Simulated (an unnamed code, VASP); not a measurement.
# NiO in two plane-wave programs, part 3 of 3

One calculation is typed for both programs; each brings its own data sets. How far apart do they land? The cell is taken from a series of runs on this material, whose earlier steps may have relaxed, scaled, displaced or heated it; both programs get it as it stands.

VASP 6.6.1 and the unnamed code.

So far. Step 7 (VASP: single point, LDA, DFT+U, pair 2): The run ends at a pressure of -12.13 GPa.

### Step 8. Side by side

What differs besides the data sets and the points named for the pairs above, as far as they apply: the data sets hold 72 valence electrons in the unnamed code (on its default PAW (the set named soft_2) files) and 48 in VASP. Total energies have different zeros and are not compared.

The two programs side by side:

```
          quantity  unnamed  VASP  difference
 total moment (μB)    5.78  5.84       -0.06
moment on Ni1 (μB)    1.54  1.60       -0.06
moment on Ni2 (μB)    1.54  1.60       -0.06
moment on Ni3 (μB)    1.54  1.60       -0.06
 moment on O4 (μB)    0.32  0.31       +0.02
 moment on O5 (μB)    0.32  0.31       +0.02
 moment on O6 (μB)    0.32  0.31       +0.02
```

### Step 9. The unnamed code: single point, LDA, DFT+U, pair 3

A single point takes one fixed geometry, so differences don't come from the geometry; what else differs is listed under the comparison.

The cell is taken from a series of runs on this material, whose earlier steps may have relaxed, scaled, displaced or heated it; both programs get it as it stands.

File input.yaml:

```yaml
crystal:
  lattice:
    - [0.0, 2.085901641, 2.085901641]
    - [-2.085901641, 0.0, -2.085901641]
    - [-4.171803282, -4.171803282, 4.171803282]
  atoms:
    - { symbol: Ni, position: [0.0, 0.0, 0.0], spin: 2.0 }
    - { symbol: Ni, position: [0.333333333, 0.666666667, 0.666666667], spin: 2.0 }
    - { symbol: Ni, position: [0.666666667, 0.333333333, 0.333333333], spin: 2.0 }
    - { symbol: O, position: [0.666666667, 0.333333333, 0.833333333] }
    - { symbol: O, position: [0.0, 0.0, 0.5] }
    - { symbol: O, position: [0.333333333, 0.666666667, 0.166666667] }
magnetization:
  spin_polarized: true
kpoints:
  mp_grid: { grid: [9, 9, 3] }
hamiltonian:
  xc: lda
  hubbard:
    sites:
      - { species: Ni, l: d, u_eff: 3.96 }
      - { site: 0, l: d, u_eff: 3.96, starting_ns: [{ spin: up, occupation_matrix: ni1_major }, { spin: down, occupation_matrix: ni1_minor }] }
      - { site: 1, l: d, u_eff: 3.96, starting_ns: [{ spin: up, occupation_matrix: ni1_major }, { spin: down, occupation_matrix: ni1_minor }] }
      - { site: 2, l: d, u_eff: 3.96, starting_ns: [{ spin: up, occupation_matrix: ni1_major }, { spin: down, occupation_matrix: ni1_minor }] }
    projectors: ortho-atomic
    occupation_matrices:
      ni1_major:
        matrix:
          - [0.997, 0.0, 0.0, 0.0, 0.0]
          - [0.0, 0.998, 0.0, 0.0, 0.0]
          - [0.0, 0.0, 0.998, 0.0, 0.0]
          - [0.0, 0.0, 0.0, 0.997, 0.0]
          - [0.0, 0.0, 0.0, 0.0, 0.998]
      ni1_minor:
        matrix:
          - [0.199, 0.0, 0.0, 0.0, 0.0]
          - [0.0, 0.995, 0.0, 0.0, 0.0]
          - [0.0, 0.0, 0.995, 0.0, 0.0]
          - [0.0, 0.0, 0.0, 0.199, 0.0]
          - [0.0, 0.0, 0.0, 0.0, 0.995]
scf:
  occupations: { method: fermi_dirac, width: 0.05 }
output:
  eigenvalues: true
```

Launch:

```sh
$ dft run input.yaml --threads 4 --pin off --max-ram 8192MiB --backend cpu --events-out ev --progress --plain --runs-dir out
```

Numbers of over 12 decimals in the logs are rounded to 6 here.

What it wrote:

```text
[...]
Crystal: 6 atoms, lattice volume = 54.454 Å³
Basis set: ecut = 420 eV, 1057 PW (Γ)
Bands: 47, of which v1, the nominal top of the filled ones, is band 36 counted from 1 (35 counted from 0)
Symmetry: 36 space group operations
[...]
k-points: 31 of 243
[...]
Starting moments: Σ|m| = 6 μB on 3 of 6 sites
[...]
k-point 1 ↑: bands = [... 32 lower, 10.8167, 11.7196, 11.7196, 12.4929, 12.4929, 13.6094, 13.6094, 16.4644, ... 7 higher]
  k-point 2 ↑: bands = [... 32 lower, 10.9310, 11.5391, 11.7174, 12.3549, 12.6520, 13.0535, 13.4839, 16.3974, ... 7 higher]
  k-point 30 ↓: bands = [... 32 lower, 11.8100, 15.2283, 15.2283, 15.2283, 16.0121, 16.0121, 16.0121, 23.1909, ... 7 higher]
Occupation matrices written to <dir>
[key lines of the parts left out:]
SCF converged after 12 iterations
Magnetization: 5.9997 μB (38.9998 up, 33.0002 down)
Free energy (F): -18978.122625 eV
Fermi energy:    13.932721 eV
```

Run time: 3.2 s. Hardware: 4 threads of Arm Neoverse V2, shared host; peak memory 0.44 GiB.

### Step 10. VASP: single point, LDA, DFT+U, pair 3

The same cell, functional (in two slightly different forms), mesh and smearing now go to VASP, with its own data sets.

File INCAR:

```
SYSTEM = NiO
PREC = Accurate
ENCUT = 520
EDIFF = 1E-06
NELM = 200
ISMEAR = -1
SIGMA = 0.05
LREAL = .FALSE.
ALGO = Normal
GGA = PW92
NBANDS = 37
ISPIN = 2
MAGMOM = 1.63 1.63 1.63 0.3 0.3 0.3
LDAU = .TRUE.
LDAUTYPE = 2
LDAUL = 2 -1
LDAUU = 3.96 0
LDAUJ = 0 0
LDAUPRINT = 1
LASPH = .TRUE.
LMAXMIX = 4
LORBIT = 11
LWAVE = .FALSE.
LCHARG = .FALSE.
ISIF = 2
GGA_COMPAT = .FALSE.
KPAR = 2
```

File POSCAR:

```
NiO
1.0
    0.0000000000      2.0859016410      2.0859016410
   -2.0859016410      0.0000000000     -2.0859016410
   -4.1718032820     -4.1718032820      4.1718032820
Ni O
3 3
Direct
    1.0000000000      0.0000000000      1.0000000000
    0.3333333333      0.6666666667      0.6666666667
    0.6666666667      0.3333333333      0.3333333333
    0.6666666667      0.3333333333      0.8333333333
    1.0000000000      0.0000000000      0.5000000000
    0.3333333333      0.6666666667      0.1666666667
```

File KPOINTS:

```
Automatic mesh
0
Gamma
9 9 3
0 0 0
```

The projector-augmented-wave data sets are Ni and O (LDA family, release 64).

Launch:

```sh
$ mpirun -np 2 vasp_std
```

What it wrote:

```text
[... set-up lines as in an earlier step ...]
 entering main loop
       N       E                     dE             d eps       ncg     rms          rms(c)
DAV:   1     0.445452925444E+03    0.44545E+03   -0.21778E+04  4700   0.172E+03
DAV:   2     0.206137386448E+02   -0.42484E+03   -0.38522E+03  4622   0.397E+02
DAV:   3    -0.367560450839E+02   -0.57370E+02   -0.54102E+02  5054   0.155E+02
DAV:   4    -0.385055582635E+02   -0.17495E+01   -0.17378E+01  5024   0.288E+01
[...]
DAV:  14    -0.361350576828E+02   -0.67474E-05   -0.92968E-05  7248   0.129E-01    0.134E-02
DAV:  15    -0.361350593624E+02   -0.16796E-05   -0.14997E-05  5552   0.298E-02    0.518E-03
DAV:  16    -0.361350595731E+02   -0.21068E-06   -0.18114E-06  3411   0.954E-03
   1 F= -.36135060E+02 E0= -.36135050E+02  d E =-.191415E-04  mag=     6.0000
```

Hardware: 2 MPI ranks of Intel Xeon 6975P-C (Granite Rapids), shared host.

Parts of OUTCAR (step 10):

```text
  Total       -4.5555419     -4.5555419     -4.5555419      0.0007150     -0.0007150     -0.0007150
  in kB     -134.0349022   -134.0349022   -134.0349022      0.0210356     -0.0210356     -0.0210356
  external PRESSURE =    -134.0349022 kB  Pullay stress =       0.0000000 kB

 POSITION                                       TOTAL-FORCE (eV/Angst)
 -----------------------------------------------------------------------------------
      0.00000      0.00000      0.00000         0.000000     -0.000000      0.000000
     -4.17180     -2.08590      2.08590         0.000000      0.000000      0.000000
     -2.08590      0.00000      2.08590         0.000000     -0.000000      0.000000
     -4.17180     -2.08590      4.17180        -0.000000     -0.000000     -0.000000
     -2.08590     -2.08590      2.08590        -0.000000      0.000000      0.000000
     -2.08590     -0.00000      0.00000         0.000000     -0.000000     -0.000000
 -----------------------------------------------------------------------------------
    total drift:                               -0.000000      0.000000      0.000000

  FREE ENERGIE OF THE ION-ELECTRON SYSTEM (eV)
  ---------------------------------------------------
  free  energy   TOTEN  =       -36.1350595731 eV

  energy  without entropy=      -36.1350404316  energy(sigma->0) =      -36.13505000

 magnetization (x)
# of ion       s       p       d       tot
------------------------------------------
    1        0.010   0.015   1.677   1.702
    2        0.010   0.015   1.677   1.702
    3        0.010   0.015   1.677   1.702
    4        0.025   0.242   0.000   0.266
    5        0.025   0.242   0.000   0.266
    6        0.025   0.242   0.000   0.266
--------------------------------------------------
tot          0.104   0.769   5.031   5.904

[... 2 parts as in an earlier step ...]

[... 1 further part left out ...]
[key lines of the parts left out:]
E-fermi :   7.3368
```

The run ends at a pressure of -13.40 GPa.

### Step 11. Side by side

What differs besides the data sets and the points named for the pairs above, as far as they apply: the data sets hold 72 valence electrons in the unnamed code (on its default PAW (the set named soft_2) files) and 48 in VASP. Total energies have different zeros and are not compared.

Compared:

```csv
quantity,unnamed code,VASP,difference
total moment (μB),6.00,6.00,0.00
moment on Ni1 (μB),1.63,1.70,-0.07
moment on Ni2 (μB),1.63,1.70,-0.07
moment on Ni3 (μB),1.63,1.70,-0.07
moment on O4 (μB),0.30,0.27,+0.03
moment on O5 (μB),0.30,0.27,+0.03
moment on O6 (μB),0.30,0.27,+0.03
```

### Step 12. Outcome

```yaml
difference_in_gap_on_the_k_mesh_single_point_lda_dft_u_pair_1: -0.66 eV
difference_in_total_moment_single_point_lda_dft_u_pair_2: -0.064 μB
difference_in_total_moment_single_point_lda_dft_u_pair_3: -3.4e-4 μB
```

**Reading.** The difference in gap on the k mesh is -0.66 eV (single point, LDA, DFT+U, pair 1). The data sets hold unlike numbers of valence electrons (48 in the unnamed code and 32 in VASP and 72 in the unnamed code and 48 in VASP), so part of the differences may come from the potentials. Single point, LDA, DFT+U, pair 1, VASP with the data sets Ni_sv_GW and O: the difference in gap on the k mesh goes from -0.66 to -0.20 eV. Pairs 2 and 3 hold one cell, so they aren't independent. 5 further pairs of this series are not shown here. How closely two codes agree says nothing of how well the functional describes the real material.

[Lines on the potential files, build, host, timing and source positions are cut from VASP's logs without a mark.]

[Logs are printed without paths, hosts, clocks, repeated set-up lines and the standing remarks that a program may print on its own settings, such as how far it seeks lower states.]

[Hosts, paths, dates, database ids (printed as entryN), source tags and the programs' standing remarks are cut or masked in the printed files.]

[VASP runs that did not converge can be left out without a line of their own.]
